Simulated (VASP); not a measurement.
# Si (Fd-3m) in VASP: a series of runs

Runs on Si. Level: PBEsol. Tasks: single point, relaxation of volume and atoms at fixed shape.

Everything below comes from runs of VASP 6.6.1. Logs are shortened: lines on timing, memory, paths and dates and some standing lists are left out, and cuts for length are marked.

### 1 The cell of the first run

Symmetry: Fd-3m, No. 227, cubic system. The conventional cell has a = 5.434 Å, b = 5.434 Å, c = 5.434 Å, α = 90.00°, β = 90.00°, γ = 90.00°. Within 3.1 Å of Si (site symmetry -43m) lie 4 Si at 2.35 Å.

### 2 Single point, PBEsol

Contents of INCAR:

```
ALGO = Normal ; EDIFF = 1E-6
ENCUT = 500 ; GGA = PS
GGA_COMPAT = F ; ISIF = 2
ISMEAR = 1 ; LASPH = T
LCHARG = T ; LELF = T
LREAL = F ; LVHAR = T
LWAVE = F ; NBANDS = 11
NELM = 120 ; PREC = Accurate
SIGMA = 0.05
```

Contents of KPOINTS:

```
k-points
0
Gamma
  8 8 8
```

Contents of POSCAR:

```
Si
1.0
    0.0000000000      2.7168797380      2.7168797380
    2.7168797380      0.0000000000      2.7168797380
    2.7168797380      2.7168797380      0.0000000000
Si
2
Direct
    0.7500000000      0.7500000000      0.7500000000
    0.5000000000      0.5000000000      0.5000000000
```

Potentials or basis: VASP PAW PBE potentials, release 64 (Si).

Run with:

```sh
$ cat potpaw_PBE.64/Si/POTCAR > POTCAR
$ mpirun -np 1 vasp_std > vasp.out
```

OUTCAR:

```text
EDIFF = 1E-6
   ENCUT = 500
   GGA = PS
   ISIF = 2
   ISMEAR = 1
   LASPH = T
   LREAL = F
   NELM = 120
   PREC = Accurate

 ion  position               nearest neighbor table
   1  0.750  0.750  0.750-   2 2.35   2 2.35   2 2.35   2 2.35
   2  0.500  0.500  0.500-   1 2.35   1 2.35   1 2.35   1 2.35

  LATTYP: Found a face centered cubic cell.
 ALAT       =     5.4337594760

  Lattice vectors:

 A1 = (   0.0000000000,   2.7168797380,   2.7168797380)
 A2 = (   2.7168797380,   0.0000000000,   2.7168797380)
 A3 = (   2.7168797380,   2.7168797380,   0.0000000000)

Analysis of symmetry for initial positions (statically):
=====================================================================
 Subroutine PRICEL returns:
 Original cell was already a primitive cell.

 Routine SETGRP: Setting up the symmetry group for a
 face centered cubic supercell.

 Subroutine GETGRP returns: Found 48 space group operations
 (whereof 24 operations were pure point group operations)
 out of a pool of 48 trial point group operations.

The static configuration has the point symmetry T_d .
 The point group associated with its full space group is O_h .

Analysis of symmetry for dynamics (positions and initial velocities):
=====================================================================
 Subroutine PRICEL returns:
 Original cell was already a primitive cell.

 Routine SETGRP: Setting up the symmetry group for a
 face centered cubic supercell.

 Subroutine GETGRP returns: Found 48 space group operations
 (whereof 24 operations were pure point group operations)
 out of a pool of 48 trial point group operations.

The dynamic configuration has the point symmetry T_d .
 The point group associated with its full space group is O_h .

 Subroutine INISYM returns: Found 48 space group operations
 (whereof 24 operations are pure point group operations),
 and found     1 'primitive' translations

----------------------------------------------------------------------------------------

                                     Primitive cell

  volume of cell :      40.1089

  direct lattice vectors                    reciprocal lattice vectors
     0.000000000  2.716879738  2.716879738    -0.184034646  0.184034646  0.184034646
     2.716879738  0.000000000  2.716879738     0.184034646 -0.184034646  0.184034646
     2.716879738  2.716879738  0.000000000     0.184034646  0.184034646 -0.184034646

  length of vectors
     3.842248173  3.842248173  3.842248173     0.318757357  0.318757357  0.318757357

  position of ions in fractional coordinates (direct lattice)
     0.750000000  0.750000000  0.750000000
     0.500000000  0.500000000  0.500000000

  ion indices of the primitive-cell ions
   primitive index   ion index
                 1           1
                 2           2

----------------------------------------------------------------------------------------

 KPOINTS: k-points

Automatic generation of k-mesh.
 Grid dimensions read from file:
 generate k-points for:    8    8    8

 Generating k-lattice:

  Cartesian coordinates                     Fractional coordinates (reciprocal lattice)
    -0.023004331  0.023004331  0.023004331     0.125000000  0.000000000  0.000000000
     0.023004331 -0.023004331  0.023004331     0.000000000  0.125000000  0.000000000
     0.023004331  0.023004331 -0.023004331     0.000000000  0.000000000  0.125000000

  Length of vectors
     0.039844670  0.039844670  0.039844670

  Shift w.r.t. Gamma in fractional coordinates (k-lattice)
     0.000000000  0.000000000  0.000000000

 Subroutine IBZKPT returns following result:
 ===========================================

 Found     29 irreducible k-points:

 Following reciprocal coordinates:
            Coordinates               Weight
  0.000000  0.000000  0.000000      1.000000
  0.125000  0.000000  0.000000      8.000000
  0.250000  0.000000  0.000000      8.000000
  0.375000  0.000000  0.000000      8.000000
  0.500000  0.000000  0.000000      4.000000
  0.125000  0.125000  0.000000      6.000000
[... 16 lines left out ...]
  0.500000  0.250000  0.125000     48.000000
 -0.375000  0.250000  0.125000     24.000000
 [... further k-points ...]
   k-points           NKPTS =     29   k-points in BZ     NKDIM =     29   number of bands    NBANDS=     11
   number of dos      NEDOS =    301   number of ions     NIONS =      2
   total plane-waves  NPLWV =  21952
   dimension x,y,z NGX =    28 NGY =   28 NGZ =   28
   dimension x,y,z NGXF=    56 NGYF=   56 NGZF=   56
   ions per type =               2
   NGX,Y,Z   is equivalent  to a cutoff of  12.12, 12.12, 12.12 a.u.
   NGXF,Y,Z  is equivalent  to a cutoff of  24.23, 24.23, 24.23 a.u.
 SYSTEM =  unknown system
   PREC   = accura    normal or accurate (medium, high low for compatibility)
   ISTART =      0    job   : 0-new  1-cont  2-samecut
   ICHARG =      2    charge: 1-file 2-atom 10-const
   ISPIN  =      1    spin polarized calculation?
   LNONCOLLINEAR =      F non collinear calculations
   LSORBIT =      F    spin-orbit coupling
   LASPH  =      T    aspherical Exc in radial PAW
   ENCUT  =  500.0 eV  36.75 Ry    6.06 a.u.   7.01  7.01  7.01*2*pi/ulx,y,z
   NELM   =    120;   NELMIN=  2; NELMDL= -5     # of ELM steps
   EDIFF  = 0.1E-05   stopping-criterion for ELM
   LREAL  =      F    real-space projection
   EDIFFG = 0.1E-04   stopping-criterion for IOM
   NSW    =      0    number of steps for IOM
   IBRION =     -1    ionic relax: 0-MD 1-quasi-New 2-CG
   NFREE  =      0    steps in history (QN), initial steepest desc. (CG)
   ISIF   =      2    stress and relaxation
   ISYM   =      2    0-nonsym 1-usesym 2-fastsym
   POTIM  = 0.5000    time-step for ionic-motion
   TEBEG  =    0.0;   TEEND  =   0.0 temperature during run
   PSTRESS=    0.0 pullay stress
   NELECT =       8.0000    total number of electrons
   NUPDOWN=      -1.0000    fix difference up-down
   EMIN   =  10.00;   EMAX   =-10.00  energy-range for DOS
   EFERMI =   0.00;   METHOD = LEGACY
   ISMEAR =     1;   SIGMA  =   0.05  broadening in eV -4-tet -1-fermi 0-gaus
   EFERMI_NEDOS =   21; number of points for ismear=-14 and -15
   IALGO  =     38    algorithm
   IMIX   =      4    mixing-type and parameters
     AMIX     =   0.40;   BMIX     =  1.00
     AMIX_MAG =   1.60;   BMIX_MAG =  1.00
  volume/ion in A,a.u.               =      20.05       135.33
  Fermi-wavevector in a.u.,A,eV,Ry     =   0.956513  1.807548 12.448215  0.914918
  Thomas-Fermi vector in A             =   2.085448
   LORBIT       =      0    0 simple, 1 ext, 2 COOP (PROOUT), +10 PAW based schemes
   GGA     = PS    functional components
   LHFCALC =     F    Hartree Fock is set to
   AEXX    =    0.0000 exact exchange contribution
   IVDW    =     0    specifies the selected vdW correction
   LEPSILON=     F    determine dielectric tensor
   LRPA    =     F    only Hartree local field effects (RPA)
 non-spin polarized calculation
 Methfessel and Paxton  Order N= 1 SIGMA  =   0.05
  energy-cutoff  :      500.00
  volume of cell :       40.11
 maximum number of plane-waves:      1036
   NGX = 13   NGY = 13   NGZ = 13

 number of electron       8.0000001 magnetization

 Free energy of the ion-electron system (eV)
  ---------------------------------------------------
  ext. energy  EPLUGINS =         0.00000000
  ---------------------------------------------------
  free energy    TOTEN  =       -11.48914583 eV

  energy without entropy =      -11.48916281  energy(sigma->0) =      -11.48915149

 E-fermi :   5.8166     XC(G=0):  -9.5465

 val. band max:        5.7745040608   @ k =   0.0000   0.0000   0.0000
 cond. band min:       6.2798232018   @ k =   0.3750   0.3750   0.0000
 fundamental gap:      0.5053191410
 Fermi energy:         5.8165981577

 k-point     1 :       0.0000    0.0000    0.0000
  band No.  band energies     occupation
      1      -6.2046      2.00000
      2       5.7745      2.00000
      3       5.7745      2.00000
      4       5.7745      2.00000
      5       8.2904      0.00000
      6       8.2904      0.00000
      7       8.2904      0.00000
      8       9.0794      0.00000
      9      13.4612      0.00000
     10      13.4612      0.00000
     11      13.4773      0.00000

 k-point     2 :       0.1250    0.0000    0.0000
  band No.  band energies     occupation
      1      -6.0000      2.00000
      2       4.1621      2.00000
      3       5.4824      2.00000
      4       5.4824      2.00000
      5       8.2149      0.00000
      6       8.7178      0.00000
      7       8.7178      0.00000
      8      10.4288      0.00000
      9      12.9570      0.00000
     10      12.9570      0.00000
     11      14.2838      0.00000

 k-point     3 :       0.2500    0.0000    0.0000
  band No.  band energies     occupation
      1      -5.4026      2.00000
      2       1.8251      2.00000
      3       5.0101      2.00000
      4       5.0101      2.00000
      5       7.7295      0.00000
      6       9.2307      0.00000
      7       9.2307      0.00000
      8      12.6087      0.00000
      9      12.9039      0.00000
     10      12.9039      0.00000
     11      14.5522      0.00000

 k-point     4 :       0.3750    0.0000    0.0000
  band No.  band energies     occupation
      1      -4.5042      2.00000
      2      -0.2025      2.00000
      3       4.6837      2.00000
      4       4.6837      2.00000
      5       7.3623      0.00000
      6       9.1631      0.00000
      7       9.1631      0.00000
      8      13.4574      0.00000
      9      14.2964      0.00000
     10      14.2964      0.00000
     11      15.3290      0.00000

 k-point     5 :       0.5000    0.0000    0.0000
  band No.  band energies     occupation
      1      -3.8590      2.00000
      2      -1.2331      2.00000
      3       4.5723      2.00000
      4       4.5723      2.00000
      5       7.2337      0.00000
      6       9.0474      0.00000
      7       9.0474      0.00000
      8      13.2850      0.00000
      9      16.2798      0.00000
     10      16.2798      0.00000
     11      16.9826      0.00000
[... 211 lines left out ...]
 k-point    21 :       0.5000    0.5000    0.0000
  band No.  band energies     occupation
      1      -2.0498      2.00000
      2      -2.0498      2.00000
      3       2.9042      2.00000
      4       2.9042      2.00000
      5       6.3661     -0.00000
      6       6.3661     -0.00000
      7      15.8241      0.00000
      8      15.8241      0.00000
      9      16.7021      0.00000
     10      16.7021      0.00000
     11      18.2607      0.00000

 k-point    22 :       0.3750    0.2500    0.1250
  band No.  band energies     occupation
      1      -4.8715      2.00000
      2       1.4772      2.00000
      3       3.0269      2.00000
      4       4.3343      2.00000
      5       8.1466      0.00000
      6       9.6096      0.00000
      7       9.8781      0.00000
      8      11.2277      0.00000
      9      13.4983      0.00000
     10      15.9766      0.00000
     11      16.6905      0.00000

 k-point    23 :       0.5000    0.2500    0.1250
  band No.  band energies     occupation
      1      -3.9788      2.00000
      2      -0.0823      2.00000
      3       2.4170      2.00000
      4       3.8259      2.00000
      5       8.5703      0.00000
      6       9.2526      0.00000
      7      10.7102      0.00000
      8      11.6544      0.00000
      9      14.7264      0.00000
     10      15.4072      0.00000
     11      17.6241      0.00000

 k-point    24 :      -0.3750    0.2500    0.1250
  band No.  band energies     occupation
      1      -3.3198      2.00000
      2      -1.0364      2.00000
      3       2.2895      2.00000
      4       3.5934      2.00000
      5       8.7713      0.00000
      6       8.8117      0.00000
      7      11.6299      0.00000
      8      12.8068      0.00000
      9      13.0931      0.00000
     10      16.2538      0.00000
     11      17.3868      0.00000

 [... further k-points ...]
[... 5 lines left out ...]
  --------------------------------------------------------------------------------------
  -------------------------------------------------------------------------------------
  Total        0.0279475      0.0279475      0.0279475      0.0000000      0.0000000     -0.0000000
  in kB        1.1163821      1.1163821      1.1163821      0.0000000      0.0000000     -0.0000000
  external PRESSURE =       1.1163821 kB  Pullay stress =       0.0000000 kB

 VOLUME and BASIS-vectors are now :
 -----------------------------------------------------------------------------
  energy-cutoff  :      500.00
  volume of cell :       40.11
      direct lattice vectors                 reciprocal lattice vectors
     0.000000000  2.716879738  2.716879738    -0.184034646  0.184034646  0.184034646
     2.716879738  0.000000000  2.716879738     0.184034646 -0.184034646  0.184034646
     2.716879738  2.716879738  0.000000000     0.184034646  0.184034646 -0.184034646

 POSITION                                       TOTAL-FORCE (eV/Angst)
 -----------------------------------------------------------------------------------
      4.07532      4.07532      4.07532         0.000000      0.000000      0.000000
      2.71688      2.71688      2.71688        -0.000000     -0.000000     -0.000000
 -----------------------------------------------------------------------------------
    total drift:                                0.000000      0.000000     -0.000000

  FREE ENERGIE OF THE ION-ELECTRON SYSTEM (eV)
  ---------------------------------------------------
  free  energy   TOTEN  =       -11.4891458259 eV

  energy  without entropy=      -11.4891628119  energy(sigma->0) =      -11.48915149
```

It took 18 s on 1 thread of Intel Xeon 8259CL, shared host; peak memory 0.14 GiB.

Results:

```
Free energy            : -11.4891 eV
Pressure               : 0.1 GPa
Band gap on the k mesh : 0.51 eV, indirect (least direct gap 2.52 eV)
```

Levels at points of the mesh, in eV from the valence-band top:
```csv
k point,band 1,band 2,band 3,band 4,band 5,band 6,band 7,band 8,band 9
"(0.00, 0.00, 0.00)",-11.98,0.00,0.00,0.00,2.52,2.52,2.52,3.30,7.69
"(0.50, 0.00, 0.00)",-9.63,-7.01,-1.20,-1.20,1.46,3.27,3.27,7.51,10.51
"(0.50, 0.50, 0.00)",-7.82,-7.82,-2.87,-2.87,0.59,0.59,10.05,10.05,10.93
```

Caveat: the PAW data sets were made with another functional, which shifts forces and pressure a little. PBEsol gaps usually lie below the measured ones, often by a third to a half.

### 3 Relaxation of volume and atoms at fixed shape, PBEsol

This run uses another cell than the first one, of 19.98 Å³/atom, 0.996 times its volume.

Contents of INCAR:

```
ALGO = Normal
EDIFF = 1E-7
EDIFFG = -0.02
ENCUT = 500
GGA = PS
GGA_COMPAT = F
IBRION = 2
ISIF = 8
ISMEAR = 1
LASPH = T
LCHARG = F
LREAL = F
LWAVE = F
NELM = 120
NELMIN = 4
NSW = 80
PREC = Accurate
SIGMA = 0.05
```

KPOINTS is that of step 2.

Contents of POSCAR:

```
Si
1.0
    0.0000000000      2.7135600000      2.7135600000
    2.7135600000      0.0000000000      2.7135600000
    2.7135600000      2.7135600000      0.0000000000
Si
2
Direct
    0.7500000000      0.7500000000      0.7500000000
    0.5000000000      0.5000000000      0.5000000000
```

Potentials or basis: VASP PAW PBE potentials, release 64 (Si).

Run with:

```sh
$ cat potpaw_PBE.64/Si/POTCAR > POTCAR
$ mpirun -np 1 vasp_std > vasp.out
```

Wall time 32 s (1 thread of Intel Xeon 8259CL, shared host); peak memory 0.14 GiB.

Results (log left out):

```yaml
Free_energy: -11.4892 eV
Relaxed_volume: 20.08 Å³/atom
Relaxed_cell: a = 3.844 Å, b = 3.844 Å, c = 3.844 Å, α = 60.00°, β = 60.00°, γ = 60.00°
Space_group_after_relaxing_to_0.05_Å: Fd-3m (No. 227)
Energy_gained_by_relaxing: 0.1 meV/atom
Ionic_steps: 3
Pressure_after_relaxing: 0.0 GPa
Band_gap_on_the_k_mesh: 0.51 eV, indirect (least direct gap 2.52 eV)
```

The path:
```tsv
step	energy change (eV)	largest force (eV/Å)	pressure (GPa)	volume (Å³)
1	0.0000	0.0000	0.46	39.96
2	-0.0001	0.0000	-0.32	40.29
3	-0.0003	0.0000	0.00	40.15
```

Final structure:
```
Si
1.0
     0.00000    2.71787    2.71787
     2.71787    0.00000    2.71787
     2.71787    2.71787    0.00000
Si
2
Direct
  0.75000 0.75000 0.75000
  0.50000 0.50000 0.50000
```

Levels at points of the mesh, in eV from the valence-band top:
| k point | band 1 | band 2 | band 3 | band 4 | band 5 | band 6 | band 7 | band 8 |
| --- | --- | --- | --- | --- | --- | --- | --- | --- |
| (0.00, 0.00, 0.00) | -11.97 | 0.00 | 0.00 | 0.00 | 2.52 | 2.52 | 2.52 | 3.29 |
| (0.50, 0.00, 0.00) | -9.63 | -7.00 | -1.20 | -1.20 | 1.46 | 3.27 | 3.27 | 7.51 |
| (0.50, 0.50, 0.00) | -7.82 | -7.82 | -2.87 | -2.87 | 0.59 | 0.59 | 10.04 | 10.04 |

Caveat: the PAW data sets were made with another functional, which shifts forces and pressure a little.
